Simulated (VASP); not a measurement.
# ZrHg (P4/mmm) in VASP: a series of runs

One crystal, ZrHg, is run at these levels: PBEsol; tasks: single point, relaxation of cell and atoms.

All numbers are computed with VASP 6.6.1; they aren't measurements. Logs are shortened: lines on timing, memory, paths and dates and some standing lists are left out, and cuts for length are marked.

### 1 The crystal as given

It takes space group P4/mmm (No. 123, tetragonal). Conventional cell: a = 3.125 Å, b = 3.125 Å, c = 4.269 Å, α = 90.00°, β = 90.00°, γ = 90.00°. Zr (site symmetry 4/mmm) has 8 Hg at 3.07 Å and 4 Zr at 3.12 Å as nearest neighbours. Hg (site symmetry 4/mmm) is surrounded by 8 Zr at 3.07 Å and 4 Hg at 3.12 Å.

### 2 Single point, PBEsol

Contents of INCAR:

```
PREC = Accurate
ENCUT = 520
EDIFF = 1E-6
ISMEAR = 0
SIGMA = 0.1
LREAL = F
LASPH = T
NELM = 100
ALGO = Normal
ISIF = 2
LWAVE = F
LCHARG = F
GGA = PS
NBANDS = 19
```

Contents of KPOINTS:

```
regular mesh
0
Gamma
  14 14 10
```

Contents of POSCAR:

```
ZrHg
1.0
    3.1249163754      0.0000000000      0.0000000000
    0.0000000000      3.1249163754      0.0000000000
    0.0000000000      0.0000000000      4.2691562285
Zr Hg
1 1
Direct
    0.5000000000      0.5000000000      0.5000000000
    0.0000000000      0.0000000000      0.0000000000
```

Potentials or basis: VASP PAW PBE potentials, release 64 (Zr_sv, Hg).

Started as:

```bash
$ cat potpaw_PBE.64/Zr_sv/POTCAR potpaw_PBE.64/Hg/POTCAR > POTCAR
$ mpirun -np 1 vasp_std > vasp.out
```

OUTCAR:

```text
PREC = Accurate
   ENCUT = 520
   EDIFF = 1E-6
   ISMEAR = 0
   LREAL = F
   LASPH = T
   NELM = 100
   ISIF = 2
   GGA = PS

 ion  position               nearest neighbor table
   1  0.500  0.500  0.500-   2 3.07   2 3.07   2 3.07   2 3.07   2 3.07   2 3.07   2 3.07   2 3.07

   2  0.000  0.000  0.000-   1 3.07   1 3.07   1 3.07   1 3.07   1 3.07   1 3.07   1 3.07   1 3.07

  LATTYP: Found a simple tetragonal cell.
 ALAT       =     3.1249163754
 C/A-ratio  =     1.3661665516

  Lattice vectors:

 A1 = (   3.1249163754,   0.0000000000,   0.0000000000)
 A2 = (   0.0000000000,   3.1249163754,   0.0000000000)
 A3 = (   0.0000000000,   0.0000000000,   4.2691562285)

Analysis of symmetry for initial positions (statically):
=====================================================================
 Subroutine PRICEL returns:
 Original cell was already a primitive cell.

 Routine SETGRP: Setting up the symmetry group for a
 simple tetragonal supercell.

 Subroutine GETGRP returns: Found 16 space group operations
 (whereof 16 operations were pure point group operations)
 out of a pool of 16 trial point group operations.

The static configuration has the point symmetry D_4h.

Analysis of symmetry for dynamics (positions and initial velocities):
=====================================================================
 Subroutine PRICEL returns:
 Original cell was already a primitive cell.

 Routine SETGRP: Setting up the symmetry group for a
 simple tetragonal supercell.

 Subroutine GETGRP returns: Found 16 space group operations
 (whereof 16 operations were pure point group operations)
 out of a pool of 16 trial point group operations.

The dynamic configuration has the point symmetry D_4h.

 Subroutine INISYM returns: Found 16 space group operations
 (whereof 16 operations are pure point group operations),
 and found     1 'primitive' translations

----------------------------------------------------------------------------------------

                                     Primitive cell

  volume of cell :      41.6887

  direct lattice vectors                    reciprocal lattice vectors
     3.124916375  0.000000000  0.000000000     0.320008563  0.000000000  0.000000000
     0.000000000  3.124916375  0.000000000     0.000000000  0.320008563  0.000000000
     0.000000000  0.000000000  4.269156228     0.000000000  0.000000000  0.234238324

  length of vectors
     3.124916375  3.124916375  4.269156228     0.320008563  0.320008563  0.234238324

  position of ions in fractional coordinates (direct lattice)
     0.500000000  0.500000000  0.500000000
     0.000000000  0.000000000  0.000000000

  ion indices of the primitive-cell ions
   primitive index   ion index
                 1           1
                 2           2

----------------------------------------------------------------------------------------

 KPOINTS: regular mesh

Automatic generation of k-mesh.
 Grid dimensions read from file:
 generate k-points for:   14   14   10

 Generating k-lattice:

  Cartesian coordinates                     Fractional coordinates (reciprocal lattice)
     0.022857755  0.000000000  0.000000000     0.071428571  0.000000000  0.000000000
     0.000000000  0.022857755  0.000000000     0.000000000  0.071428571  0.000000000
     0.000000000  0.000000000  0.023423832     0.000000000  0.000000000  0.100000000

  Length of vectors
     0.022857755  0.022857755  0.023423832

  Shift w.r.t. Gamma in fractional coordinates (k-lattice)
     0.000000000  0.000000000  0.000000000

 Subroutine IBZKPT returns following result:
 ===========================================

 Found    216 irreducible k-points:

 Following reciprocal coordinates:
            Coordinates               Weight
  0.000000  0.000000  0.000000      1.000000
  0.071429  0.000000  0.000000      4.000000
  0.142857  0.000000  0.000000      4.000000
  0.214286  0.000000  0.000000      4.000000
  0.285714  0.000000  0.000000      4.000000
  0.357143  0.000000  0.000000      4.000000
[... 16 lines left out ...]
  0.285714  0.214286  0.000000      8.000000
  0.357143  0.214286  0.000000      8.000000
 [... further k-points ...]
   k-points           NKPTS =    216   k-points in BZ     NKDIM =    216   number of bands    NBANDS=     19
   number of dos      NEDOS =    301   number of ions     NIONS =      2
   total plane-waves  NPLWV =  18432
   dimension x,y,z NGX =    24 NGY =   24 NGZ =   32
   dimension x,y,z NGXF=    48 NGYF=   48 NGZF=   64
   ions per type =               1   1
   NGX,Y,Z   is equivalent  to a cutoff of  12.77, 12.77, 12.46 a.u.
   NGXF,Y,Z  is equivalent  to a cutoff of  25.54, 25.54, 24.92 a.u.
 SYSTEM =  unknown system
   PREC   = accura    normal or accurate (medium, high low for compatibility)
   ISTART =      0    job   : 0-new  1-cont  2-samecut
   ICHARG =      2    charge: 1-file 2-atom 10-const
   ISPIN  =      1    spin polarized calculation?
   LNONCOLLINEAR =      F non collinear calculations
   LSORBIT =      F    spin-orbit coupling
   LASPH  =      T    aspherical Exc in radial PAW
   ENCUT  =  520.0 eV  38.22 Ry    6.18 a.u.   5.81  5.81  7.94*2*pi/ulx,y,z
   NELM   =    100;   NELMIN=  2; NELMDL= -5     # of ELM steps
   EDIFF  = 0.1E-05   stopping-criterion for ELM
   LREAL  =      F    real-space projection
   EDIFFG = 0.1E-04   stopping-criterion for IOM
   NSW    =      0    number of steps for IOM
   IBRION =     -1    ionic relax: 0-MD 1-quasi-New 2-CG
   NFREE  =      0    steps in history (QN), initial steepest desc. (CG)
   ISIF   =      2    stress and relaxation
   ISYM   =      2    0-nonsym 1-usesym 2-fastsym
   POTIM  = 0.5000    time-step for ionic-motion
   TEBEG  =    0.0;   TEEND  =   0.0 temperature during run
   PSTRESS=    0.0 pullay stress
   NELECT =      24.0000    total number of electrons
   NUPDOWN=      -1.0000    fix difference up-down
   EMIN   =  10.00;   EMAX   =-10.00  energy-range for DOS
   EFERMI =   0.00;   METHOD = LEGACY
   ISMEAR =     0;   SIGMA  =   0.10  broadening in eV -4-tet -1-fermi 0-gaus
   EFERMI_NEDOS =   21; number of points for ismear=-14 and -15
   IALGO  =     38    algorithm
   IMIX   =      4    mixing-type and parameters
     AMIX     =   0.40;   BMIX     =  1.00
     AMIX_MAG =   1.60;   BMIX_MAG =  1.00
  volume/ion in A,a.u.               =      20.84       140.66
  Fermi-wavevector in a.u.,A,eV,Ry     =   1.361880  2.573581 25.234973  1.854718
  Thomas-Fermi vector in A             =   2.488418
   LORBIT       =      0    0 simple, 1 ext, 2 COOP (PROOUT), +10 PAW based schemes
   GGA     = PS    functional components
   LHFCALC =     F    Hartree Fock is set to
   AEXX    =    0.0000 exact exchange contribution
   IVDW    =     0    specifies the selected vdW correction
   LEPSILON=     F    determine dielectric tensor
   LRPA    =     F    only Hartree local field effects (RPA)
 non-spin polarized calculation
 Gauss-broadening in eV      SIGMA  =   0.10
  energy-cutoff  :      520.00
  volume of cell :       41.69
 maximum number of plane-waves:      1144
 NGX is ok and might be reduce to    24
   NGX = 11   NGY = 11   NGZ = 15

 number of electron      24.0000001 magnetization

 Free energy of the ion-electron system (eV)
  ---------------------------------------------------
  ext. energy  EPLUGINS =         0.00000000
  ---------------------------------------------------
  free energy    TOTEN  =       -10.25512741 eV

  energy without entropy =      -10.24338580  energy(sigma->0) =      -10.24925660

 E-fermi :   6.9933     XC(G=0): -11.7654

 val. band max:        6.9897301631   @ k =   0.2857   0.0714   0.4000
 cond. band min:       6.9973482239   @ k =   0.2857   0.0000   0.2000
 fundamental gap:      0.0076180607
 Fermi energy:         6.9933281941

 k-point     1 :       0.0000    0.0000    0.0000
  band No.  band energies     occupation
      1     -41.8730      2.00000
      2     -20.0590      2.00000
      3     -19.5480      2.00000
      4     -19.5480      2.00000
      5      -1.9184      2.00000
      6      -1.2739      2.00000
[... 11 lines left out ...]
     18      15.0065      0.00000
     19      15.1686      0.00000

 k-point     2 :       0.0714    0.0000    0.0000
  band No.  band energies     occupation
      1     -41.8698      2.00000
      2     -20.0556      2.00000
      3     -19.5825      2.00000
      4     -19.5452      2.00000
      5      -1.8196      2.00000
      6      -1.2319      2.00000
[... 11 lines left out ...]
     18      15.2905      0.00000
     19      15.8041      0.00000

 k-point     3 :       0.1429    0.0000    0.0000
  band No.  band energies     occupation
      1     -41.8610      2.00000
      2     -20.0460      2.00000
      3     -19.6782      2.00000
      4     -19.5372      2.00000
      5      -1.5657      2.00000
      6      -1.0760      2.00000
[... 11 lines left out ...]
     18      16.0035      0.00000
     19      16.0561      0.00000

 k-point     4 :       0.2143    0.0000    0.0000
  band No.  band energies     occupation
      1     -41.8482      2.00000
      2     -20.0322      2.00000
      3     -19.8139      2.00000
      4     -19.5257      2.00000
      5      -1.3252      2.00000
      6      -0.6827      2.00000
[... 11 lines left out ...]
     18      15.9842      0.00000
     19      16.9641      0.00000

 k-point     5 :       0.2857    0.0000    0.0000
  band No.  band energies     occupation
      1     -41.8339      2.00000
      2     -20.0168      2.00000
      3     -19.9611      2.00000
      4     -19.5129      2.00000
      5      -1.1819      2.00000
      6      -0.4442      2.00000
[... 11 lines left out ...]
     18      15.6960      0.00000
     19      18.0888      0.00000
[... 334 lines left out ...]
      2     -20.1915      2.00000
      3     -19.9746      2.00000
      4     -19.6115      2.00000
      5      -0.7050      2.00000
      6      -0.6971      2.00000
[... 11 lines left out ...]
     18      17.0886      0.00000
     19      17.2026      0.00000

 k-point    22 :       0.2143    0.2143    0.0000
  band No.  band energies     occupation
      1     -41.8238      2.00000
      2     -20.0037      2.00000
      3     -19.7962      2.00000
      4     -19.7730      2.00000
      5      -0.6387      2.00000
      6      -0.5826      2.00000
[... 11 lines left out ...]
     18      13.8138      0.00000
     19      17.1933      0.00000

 k-point    23 :       0.2857    0.2143    0.0000
  band No.  band energies     occupation
      1     -41.8098      2.00000
      2     -19.9873      2.00000
      3     -19.9289      2.00000
      4     -19.7669      2.00000
      5      -0.6099      2.00000
      6      -0.5241      2.00000
[... 11 lines left out ...]
     18      14.4827      0.00000
     19      17.1680      0.00000

 k-point    24 :       0.3571    0.2143    0.0000
  band No.  band energies     occupation
      1     -41.7971      2.00000
      2     -20.0550      2.00000
      3     -19.9725      2.00000
      4     -19.7522      2.00000
      5      -0.6450      2.00000
      6      -0.6401      2.00000
[... 11 lines left out ...]
     18      15.1837      0.00000
     19      17.0107      0.00000

 [... further k-points ...]

------------------------ aborting loop because EDIFF is reached ----------------------------------------

  FORCE on cell =-STRESS in cart. coord.  units (eV):
  Direction    XX          YY          ZZ          XY          YZ          ZX
  --------------------------------------------------------------------------------------
  -------------------------------------------------------------------------------------
  Total       -0.4216796     -0.4216796     -0.4382280      0.0000000     -0.0000000      0.0000000
  in kB      -16.2059424    -16.2059424    -16.8419286      0.0000000     -0.0000000      0.0000000
  external PRESSURE =     -16.4179378 kB  Pullay stress =       0.0000000 kB

 VOLUME and BASIS-vectors are now :
 -----------------------------------------------------------------------------
  energy-cutoff  :      520.00
  volume of cell :       41.69
      direct lattice vectors                 reciprocal lattice vectors
     3.124916375  0.000000000  0.000000000     0.320008563  0.000000000  0.000000000
     0.000000000  3.124916375  0.000000000     0.000000000  0.320008563  0.000000000
     0.000000000  0.000000000  4.269156228     0.000000000  0.000000000  0.234238324

 POSITION                                       TOTAL-FORCE (eV/Angst)
 -----------------------------------------------------------------------------------
      1.56246      1.56246      2.13458         0.000000      0.000000      0.000000
      0.00000      0.00000      0.00000         0.000000      0.000000      0.000000
 -----------------------------------------------------------------------------------
    total drift:                                0.000000      0.000000     -0.000000

  FREE ENERGIE OF THE ION-ELECTRON SYSTEM (eV)
  ---------------------------------------------------
  free  energy   TOTEN  =       -10.2551274080 eV

  energy  without entropy=      -10.2433857971  energy(sigma->0) =      -10.24925660
```

Wall time 83 s (1 thread of Intel Xeon Platinum 8259CL at 2.50GHz (Skylake/Cascade Lake), shared host); peak memory 0.28 GiB.

Results:

* Free energy: -10.2551 eV
* Pressure: -1.6 GPa
* Band gap on the k mesh: none (metal or under the smearing width)

Caveat: the PAW data sets were made with another functional, which shifts forces and pressure a little. The run has no spin-orbit coupling, so splittings on Hg are missing.

### 3 Relaxation of cell and atoms, PBEsol, target pressure -2 GPa, at which the enthalpy is minimised

Contents of INCAR:

```
SYSTEM = ZrHg
PREC     = Accurate       ! precision mode
ENCUT    = 600            ! plane-wave cutoff, eV
EDIFF    = 1E-6           ! SCF threshold, eV
ISMEAR   = 0              ! smearing method
SIGMA    = 0.1            ! smearing width, eV
LREAL    = .FALSE.        ! projectors in reciprocal space
LASPH    = .TRUE.         ! aspherical terms in the spheres
NELM     = 100            ! most SCF steps
ALGO     = Normal         ! electronic algorithm
ISIF     = 3              ! what is computed and relaxed
LWAVE    = .FALSE.        ! write WAVECAR
LCHARG   = .FALSE.        ! write CHGCAR
GGA      = PS             ! functional
IBRION   = 2              ! ionic algorithm
NSW      = 70             ! ionic steps
EDIFFG   = -0.008         ! ionic threshold
PSTRESS  = -20.0
```

Contents of KPOINTS:

```
regular mesh
0
G
  14 14 10
  0 0 0
```

Contents of POSCAR:

```
ZrHg
1.0
    3.1226991602      0.0000000000      0.0000000000
    0.0000000000      3.1226991602      0.0000000000
    0.0000000000      0.0000000000      4.2803366958
Zr Hg
1 1
Direct
    0.5000000000      0.5000000000      0.5000000000
    0.0000000000      0.0000000000      0.0000000000
```

Potentials or basis: VASP PAW PBE potentials, release 64 (Zr_sv, Hg).

Started as:

```bash
$ cat potpaw_PBE.64/Zr_sv/POTCAR potpaw_PBE.64/Hg/POTCAR > POTCAR
$ mpirun -np 1 vasp_std > vasp.out
```

Wall time 5.6 min (1 thread of Intel Xeon Platinum 8259CL at 2.50GHz (Skylake/Cascade Lake), shared host); peak memory 0.34 GiB.

The run converged. Its results:

| Item | Value |
| --- | --- |
| Free energy | -10.2532 eV |
| Relaxed volume | 20.93 Å³/atom |
| Relaxed cell | a = 3.132 Å, b = 3.132 Å, c = 4.267 Å, α = 90.00°, β = 90.00°, γ = 90.00° |
| Space group after relaxing (to 0.05 Å) | P4/mmm (No. 123) |
| Energy change on relaxing (the enthalpy is what falls) | +0.6 meV/atom |
| Ionic steps | 5 |
| Pressure after relaxing | -2.0 GPa |
| Band gap on the k mesh | none (metal or under the smearing width) |

Step by step:
| step | energy change (eV) | largest force (eV/Å) | pressure (GPa) | volume (Å³) |
| --- | --- | --- | --- | --- |
| 1 | 0.0000 | 0.0000 | -1.75 | 41.74 |
| 2 | 0.0024 | 0.0000 | -2.23 | 41.94 |
| 3 | 0.0015 | 0.0000 | -2.07 | 41.87 |
| 4 | 0.0014 | 0.0000 | -2.03 | 41.86 |
| 5 | 0.0012 | 0.0000 | -2.00 | 41.86 |

Final structure:
```
Zr Hg
1.0
     3.13194    0.00000    0.00000
     0.00000    3.13194    0.00000
     0.00000    0.00000    4.26703
Zr Hg
1 1
Cartesian
  1.5660 1.5660 2.1335
  0.0000 0.0000 0.0000
```

Levels at points of the mesh, in eV from the Fermi level:
| k point | band 10 | band 11 | band 12 | band 13 | band 14 | band 15 |
| --- | --- | --- | --- | --- | --- | --- |
| (0.00, 0.00, 0.00) | -6.61 | -0.86 | -0.65 | 1.34 | 3.31 | 3.31 |
| (0.50, 0.00, 0.00) | -3.68 | -3.63 | -1.48 | -0.60 | 1.78 | 3.12 |
| (0.50, 0.50, 0.00) | -2.86 | 0.56 | 0.56 | 1.58 | 1.58 | 1.90 |
| (0.00, 0.00, 0.50) | -6.32 | -4.48 | -1.16 | 1.11 | 1.99 | 1.99 |
| (0.50, 0.00, 0.50) | -4.20 | -1.36 | -0.51 | -0.10 | 2.48 | 3.00 |
| (0.50, 0.50, 0.50) | -2.73 | -2.07 | -2.07 | 0.03 | 2.72 | 5.87 |

Caveat: the cell is relaxed towards a set pressure, so the enthalpy falls and the energy may rise; the PAW data sets were made with another functional, which shifts forces and pressure a little. Spin-orbit coupling is left out, which matters for the levels of Hg.

(Continued in part 2 of 2.)
